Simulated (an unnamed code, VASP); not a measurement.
# LaCo2P2 in two plane-wave programs

Wanted: the spread between two codes on one cell, functional and k mesh.

Calculated with the unnamed code; plane waves, with VASP 6.6.1 beside it; single point at LDA, single point at PBE and single point at PBEsol.

## Step 1: Starting point

Symmetry: I4/mmm, No. 139, tetragonal system. Conventional cell: a = 3.800 Å, b = 3.800 Å, c = 11.014 Å, α = 90.00°, β = 90.00°, γ = 90.00°. La has 8 P at 3.15 Å and 8 Co at 3.35 Å nearest. Co has 4 P at 2.20 Å and 4 Co at 2.69 Å and 4 La at 3.35 Å nearest. Nearest to P lie 4 Co at 2.20 Å and 4 La at 3.15 Å. Farther neighbours are not listed.

## Step 2: unnamed code: single point, LDA

The unnamed code runs on its default PAW (the set named soft_2) files.

With cell and atoms fixed, the geometry can't cause a difference; cores, projectors, grids and the points listed under the comparison can.

File input.yaml:

```yaml
crystal:
  lattice:
    - [-1.9001893235, 1.9001893235, 5.5070500327]
    - [1.9001893235, -1.9001893235, 5.5070500327]
    - [1.9001893235, 1.9001893235, -5.5070500327]
  atoms:
    - { symbol: La, position: [0.0, 0.0, 0.0] }
    - { symbol: Co, position: [0.25, 0.75, 0.5], spin: 2.4 }
    - { symbol: Co, position: [0.75, 0.25, 0.5], spin: 2.4 }
    - { symbol: P, position: [0.64965091, 0.64965091, 0.0] }
    - { symbol: P, position: [0.35034909, 0.35034909, 0.0] }
hamiltonian:
  xc: lda
  pseudopotentials: { kind: paw }
magnetization:
  spin_polarized: true
kpoints:
  mp_grid: { grid: [12, 12, 12] }
scf:
  occupations: { method: methfessel_paxton, width: 0.15 }
  n_extra_bands: 9
output:
  forces: true
  stress: true
  eigenvalues: true
```

The run is started by

```sh
$ dft run input.yaml --threads 2 --pin off --max-ram 4608MiB --backend cpu --events-out ev --progress --plain --runs-dir out
```

Numbers of over 12 decimals in the logs are rounded to 6 here.

The log of the run:

```text
basis.fft_grid_basis auto: the FFT boxes are laid along the combinations [[1, 0, 1], [0, 1, 1], [0, 0, 1]] of the cell's own vectors, 3.800, 3.800 and 6.128 Å long. The dense box has 27×27×45 points. Along the cell's own vectors, as sized, it would have 45×45×45, 2.78 times as many. Of the 16 symmetry operations that the crystal satisfies within crystal.symmetry.tolerance (time reversal apart; of a slab, those that k [...]
scf.n_extra_bands = 9 over 28 filled bands (N_el = 55.0): the run solves 37 bands
Engine: dft, aarch64-unknown-linux-gnu
Pseudopotentials: kind: paw
Pseudopotential: La, paw, valence charge 11, recommended cutoff 420 eV (normal), La.paw
Pseudopotential: Co, paw, valence charge 17, recommended cutoff 420 eV (normal), Co.paw
Pseudopotential: P, paw, valence charge 5, recommended cutoff 420 eV (normal), P.paw
Functional definition: SPW92
  exchange = slater_x
  correlation = pw_c
Crystal: 5 atoms, lattice volume = 79.538 Å³
Basis set: ecut = 420 eV, 1567 PW (Γ), FFT grids on a1+a3, a2+a3, a3
Bands: 37, of which v1, the nominal top of the filled ones, is band 28 counted from 1 (27 counted from 0)
Symmetry: 16 space group operations
Space group: I4/mmm (ITA 139), of the structure as read, at distance tolerance 4.3e-5 Å
Magnetic group: BNS 139.531 (UNI 1191), of the structure as read, at distance tolerance 4.3e-5 Å
k-points: 163 of 1728
Non-local potential: La, projectors of the file, l = 0: 3, l = 1: 2, l = 2: 2, l = 3: 3
Non-local potential: Co, projectors of the file, l = 0: 3, l = 1: 2, l = 2: 3, l = 3: 1
Non-local potential: P, projectors of the file, l = 0: 2, l = 1: 2, l = 2: 2
PAW form: soft (Blöchl's): semilocal exchange-correlation on the pseudo side does not see the compensation charge
PAW frozen core: La, regenerated for the run's functional, and the local potential with it (the file was generated under x = pbe(κ = 0.804, μ = 0.219515), c = pbe(β = 0.066725))
PAW frozen core: Co, regenerated for the run's functional, and the local potential with it (the file was generated under x = pbe(κ = 0.804, μ = 0.219515), c = pbe(β = 0.066725))
PAW frozen core: P, regenerated for the run's functional, and the local potential with it (the file was generated under x = pbe(κ = 0.804, μ = 0.219515), c = pbe(β = 0.066725))
PAW one-centre angular grid: La, 590 points (default); XC on 64 Gauss nodes
PAW one-centre angular grid: Co, 590 points (default); XC on 64 Gauss nodes
PAW one-centre angular grid: P, 110 points (default); XC on 64 Gauss nodes
Initial density: superposition of atomic densities (chi_scale 0.1, normalization cell, long waves kept (reshape's long-wave potential 0.01 eV rms))
Starting moments: Σ|m| = 4.8 μB on 2 of 5 sites
Initial wavefunctions: pseudopotential atomic-orbital guess
Functional: x = slater, c = lda
SCF iter   1: F=—  HF=-17665.263139 eV  |F-HF|=—  |Δ(HF+E_count)|=         —  Δρ=2.48e-1 (↑2.48e-1 ↓4.02e-2)  dr2=4.33e1  dr2_m=1.23e1  M=0.526 μB ∫|m|=1.579 μB  β_m=0.30  ethr=3.10e-3  ⟨swp⟩=5.1  Hψ=46453  notcnv=0
Mixer restart at iter 1: flushing history
preconditioner: auto → Kerker (q_TF=auto, 2.566 Å⁻¹)  [metal: Δε(μ)=0.002 eV  Ē_g=7.236 eV  σ=0.150 eV  W_gap=0.01  n_scr=24 (ndim 8)  ℏωp=25.3 eV  f_vac=0.000  D(μ)=4.33/eV (n_scr^D=32)]
spin=Collinear: Kerker preconditioning applied to the charge; magnetization (m = ρ↑ − ρ↓) channel mixes plain (no charge-response kernel on spin).
SCF iter   2: F=—  HF=-17654.398384 eV  |F-HF|=—  |Δ(HF+E_count)|=    1.09e1  Δρ=1.01e-1 (↑6.89e-2 ↓1.01e-1)  dr2=9.39e-1  dr2_m=5.08e0  M=1.090 μB ∫|m|=1.396 μB  β_m=0.34  ethr=3.10e-3  ⟨swp⟩=3.9  Hψ=32998  notcnv=0  defer=325
SCF iter   3: F=—  HF=-17656.387964 eV  |F-HF|=—  |Δ(HF+E_count)|=    1.99e0  Δρ=6.80e-2 (↑5.45e-2 ↓6.80e-2)  dr2=2.92e-1  dr2_m=2.68e0  M=0.978 μB ∫|m|=1.245 μB  β_m=0.58  ethr=1.71e-3  ⟨swp⟩=2.0  Hψ=21018  notcnv=0  defer=1006
SCF iter   4: F=—  HF=-17658.892419 eV  |F-HF|=—  |Δ(HF+E_count)|=    2.50e0  Δρ=3.48e-2 (↑1.96e-2 ↓3.48e-2)  dr2=2.17e0  dr2_m=4.46e-2  M=1.002 μB ∫|m|=1.076 μB  β_m=0.66  ethr=5.30e-4  ⟨swp⟩=3.3  Hψ=24612  notcnv=0  defer=1012
SCF iter   5: F=—  HF=-17659.140224 eV  |F-HF|=—  |Δ(HF+E_count)|=   2.48e-1  Δρ=4.45e-3 (↑4.45e-3 ↓4.35e-3)  dr2=1.41e-1  dr2_m=3.00e-3  M=0.918 μB ∫|m|=0.989 μB  β_m=0.66  ethr=5.30e-4  ⟨swp⟩=2.4  Hψ=25411  notcnv=0  defer=990
SCF iter   6: F=—  HF=-17659.111976 eV  |F-HF|=—  |Δ(HF+E_count)|=   2.82e-2  Δρ=5.37e-3 (↑5.37e-3 ↓3.06e-3)  dr2=3.37e-2  dr2_m=1.31e-3  M=0.908 μB ∫|m|=0.979 μB  β_m=0.83  ethr=2.57e-4  ⟨swp⟩=2.3  Hψ=17646  notcnv=0  defer=892
SCF iter   7: F=—  HF=-17659.120529 eV  |F-HF|=—  |Δ(HF+E_count)|=   8.55e-3  Δρ=6.95e-4 (↑6.95e-4 ↓6.49e-4)  dr2=1.02e-3  dr2_m=7.89e-5  M=0.904 μB ∫|m|=0.971 μB  β_m=0.88  ethr=6.13e-5  ⟨swp⟩=2.0  Hψ=23316  notcnv=0  defer=879
SCF iter   8: F=—  HF=-17659.120376 eV  |F-HF|=—  |Δ(HF+E_count)|=   1.53e-4  Δρ=3.16e-4 (↑2.90e-4 ↓3.16e-4)  dr2=2.60e-4  dr2_m=6.14e-6  M=0.904 μB ∫|m|=0.969 μB  β_m=0.94  ethr=1.86e-6  ⟨swp⟩=2.0  Hψ=22589  notcnv=0  defer=875
SCF iter   9: F=—  HF=-17659.120286 eV  |F-HF|=—  |Δ(HF+E_count)|=   9.04e-5  Δρ=1.38e-4 (↑9.45e-5 ↓1.38e-4)  dr2=5.00e-5  dr2_m=5.00e-7  M=0.904 μB ∫|m|=0.969 μB  β_m=0.97  ethr=4.73e-7  ⟨swp⟩=2.0  Hψ=18800  notcnv=0  defer=875
SCF iter  10: F=—  HF=-17659.099893 eV  |F-HF|=—  |Δ(HF+E_count)|=         —  Δρ=1.23e-3 (↑9.00e-4 ↓1.23e-3)  dr2=7.21e-5  dr2_m=8.22e-4  M=0.923 μB ∫|m|=0.990 μB  β_m=0.97  ethr=9.09e-8  ⟨swp⟩=2.0  Hψ=17041  notcnv=0  defer=875
Mixer restart at iter 10: flushing history
iteration 10: the input's own smearing fills from here on; a Gaussian of 0.15 eV has filled iterations ahead of it
SCF iter  11: F=—  HF=-17659.100146 eV  |F-HF|=—  |Δ(HF+E_count)|=   2.54e-4  S|Δr|=    0.00e0  Δρ=1.12e-3 (↑1.12e-3 ↓1.74e-4)  dr2=6.09e-4  dr2_m=2.83e-4  M=0.935 μB ∫|m|=1.004 μB  β_m=0.99  ethr=9.09e-8  ⟨swp⟩=2.0  Hψ=20339  notcnv=0  defer=875
SCF iter  12: F=—  HF=-17659.100833 eV  |F-HF|=—  |Δ(HF+E_count)|=   6.87e-4  S|Δr|=    0.00e0  Δρ=2.15e-3 (↑1.49e-3 ↓2.15e-3)  dr2=8.05e-3  dr2_m=8.31e-5  M=0.936 μB ∫|m|=1.010 μB  β_m=0.38  ethr=9.09e-8  ⟨swp⟩=3.0  Hψ=24083  notcnv=0  defer=871  recentre
SCF iter  13: F=—  HF=-17659.100151 eV  |F-HF|=—  |Δ(HF+E_count)|=   6.83e-4  S|Δr|=    0.00e0  Δρ=3.82e-4 (↑3.82e-4 ↓2.46e-4)  dr2=1.20e-5  dr2_m=7.17e-5  M=0.941 μB ∫|m|=1.013 μB  β_m=0.71  ethr=9.09e-8  ⟨swp⟩=3.0  Hψ=24536  notcnv=0  defer=850
SCF iter  14: F=—  HF=-17659.100165 eV  |F-HF|=—  |Δ(HF+E_count)|=   1.47e-5  S|Δr|=    0.00e0  Δρ=3.20e-5 (↑1.33e-5 ↓3.20e-5)  dr2=3.40e-7  dr2_m=3.49e-7  M=0.947 μB ∫|m|=1.022 μB  β_m=0.73  ethr=2.19e-8  ⟨swp⟩=2.0  Hψ=20301  notcnv=0  defer=828
SCF iter  15: F=—  HF=-17659.100165 eV  |F-HF|=—  |Δ(HF+E_count)|=   1.46e-7  S|Δr|=    0.00e0  Δρ=6.10e-6 (↑2.70e-6 ↓6.10e-6)  dr2=2.96e-8  dr2_m=5.25e-9  M=0.947 μB ∫|m|=1.022 μB  β_m=0.87  ethr=1.82e-10  ⟨swp⟩=12.1  Hψ=57462  notcnv=0
SCF iter  16: F=-17659.100165 eV  HF=-17659.100165 eV  |F-HF|=5.04e-9  |Δ(HF+E_count)|=   1.86e-9  S|Δr|=    0.00e0  Δρ=1.73e-6 (↑1.73e-6 ↓1.52e-6)  dr2=6.41e-9  dr2_m=1.08e-10  M=0.947 μB ∫|m|=1.022 μB  ethr=5.37e-11  ⟨swp⟩=3.8  Hψ=31740  notcnv=0
SCF 1 converged in 16 iterations: F = -17659.100165 eV  dr2 = 6.41e-9
  greatest PAW one-centre occupation: 1.002 electrons in one spin orbital (limit 2), on the Co atom at site 2 (counted from 0), in its partial waves of l = 1
this state was not tested for a lower state beside it, because cold or Methfessel-Paxton smearing, or corrected tetrahedra, fill the levels in a way that the test cannot read (fill_not_monotonic; see scf.lower_state_search)
SCF converged after 16 iterations
Magnetization: 0.9470 μB (27.9735 up, 27.0265 down)
Absolute magnetization: 1.0232 μB (∫|ρ↑−ρ↓|, with the PAW one-centre terms)
Spin contamination: 0.0193 ħ² per cell (⟨S²⟩ above its minimum at these occupations)
Per-site moments (μB) at R_I (Å): [(0.00626612, 1.300405), (0.457227, 0.906779), (0.457227, 0.906779), (0.00465052, 0.906779), (0.00465052, 0.906779)]
Free energy (F): -17659.100165 eV
Harris-Foulkes:  -17659.100165 eV  (|F-HF|=5.04e-9)
Internal energy: -17659.103495 eV  (E = F + TS)
E sigma→0 (E₀):  -17659.100998 eV
Entropy (-TS):   0.003329 eV (0.666 meV/atom)
Fermi energy:    14.091031 eV
--- Per-component energies (eV) ---
  E_band       = -582.761485
  E_kinetic    = 1254.133357
  E_local      = -9161.780041  (includes V_loc(G=0)·N_el)
  E_nonlocal   = 1092.045556
  E_hartree    = 3993.854355
  E_xc         = -581.184889
  E_vxc        = -685.295786  (∫ρ·V_xc dr)
  E_paw        = -9233.226926  (= ΣΔE_a)
  E_vpaw       = -1069.580511  (= ΣTr[D̂ρ^β])
  E_aug_tail   = 0.000094  (compensation charges beyond the density's cutoff)
  E_ewald      = -5024.338922
  E_core_change = 1.393921  (= ΣΔE_core)
  E_smearing   = 0.003329  (= −TS)
  E_closure    = 0.000000  (closes the sum)
  Σ components = -17659.100165   (vs F -17659.100165, Δ=0.00e0)
--- Forces (eV/Å), atoms counted from 1 ---
  atom   1  La     0.00000000     0.00000000     0.00000000
  atom   2  Co     0.00000000     0.00000000     0.00000000
  atom   3  Co     0.00000000     0.00000000     0.00000000
  atom   4  P     -0.00000000    -0.00000000    -0.04918731
  atom   5  P      0.00000000    -0.00000000     0.04918731
  max |Σ_I F_I| component: 1.39e-17 eV/Å
--- Stress (GPa, compression-positive) ---
       -8.408259       0.000000       0.000000
        0.000000      -8.408259       0.000000
        0.000000       0.000000      -5.151996
  P = ⅓ Tr σ = -7.3228 GPa (-73.228 kbar)
--- Band table (eV; the first three rows and the last of 326) ---
  k-point 0 ↑: bands = [... 24 lower, 12.9590, 12.9590, 13.3515, 13.3705, 15.5411, 15.5411, 15.9288, 16.0586, ... 5 higher]
  k-point 1 ↑: bands = [... 24 lower, 12.8093, 12.8626, 13.4479, 13.5037, 15.1077, 15.6267, 16.0444, 16.1064, ... 5 higher]
  k-point 2 ↑: bands = [... 24 lower, 12.5940, 12.6314, 13.6445, 13.6635, 14.4252, 15.8258, 16.0928, 16.2465, ... 5 higher]
  k-point 162 ↓: bands = [... 24 lower, 13.5593, 13.5593, 14.1219, 14.2935, 14.5947, 15.7234, 16.1368, 16.1368, ... 5 higher]
```

The job ended after 1.8 min (2 threads of Arm Neoverse N1, shared host; peak memory 0.87 GiB; 3.6 min of CPU time).

The column dr2 measures how far the density is from self-consistency, as an energy; F and HF (Harris–Foulkes) agree once it is small.

The run ends at a pressure of -7.32 GPa, with forces up to 0.049 eV/Å.

(Part 1 of 3 ends here.)

[Lines on the potential files, build, host, timing and source positions are cut from VASP's logs without a mark.]

[Logs are printed without paths, hosts, clocks, repeated set-up lines and the standing remarks that a program may print on its own settings, such as how far it seeks lower states.]

[Hosts, paths, dates, database ids (printed as entryN), source tags and the programs' standing remarks are cut or masked in the printed files.]
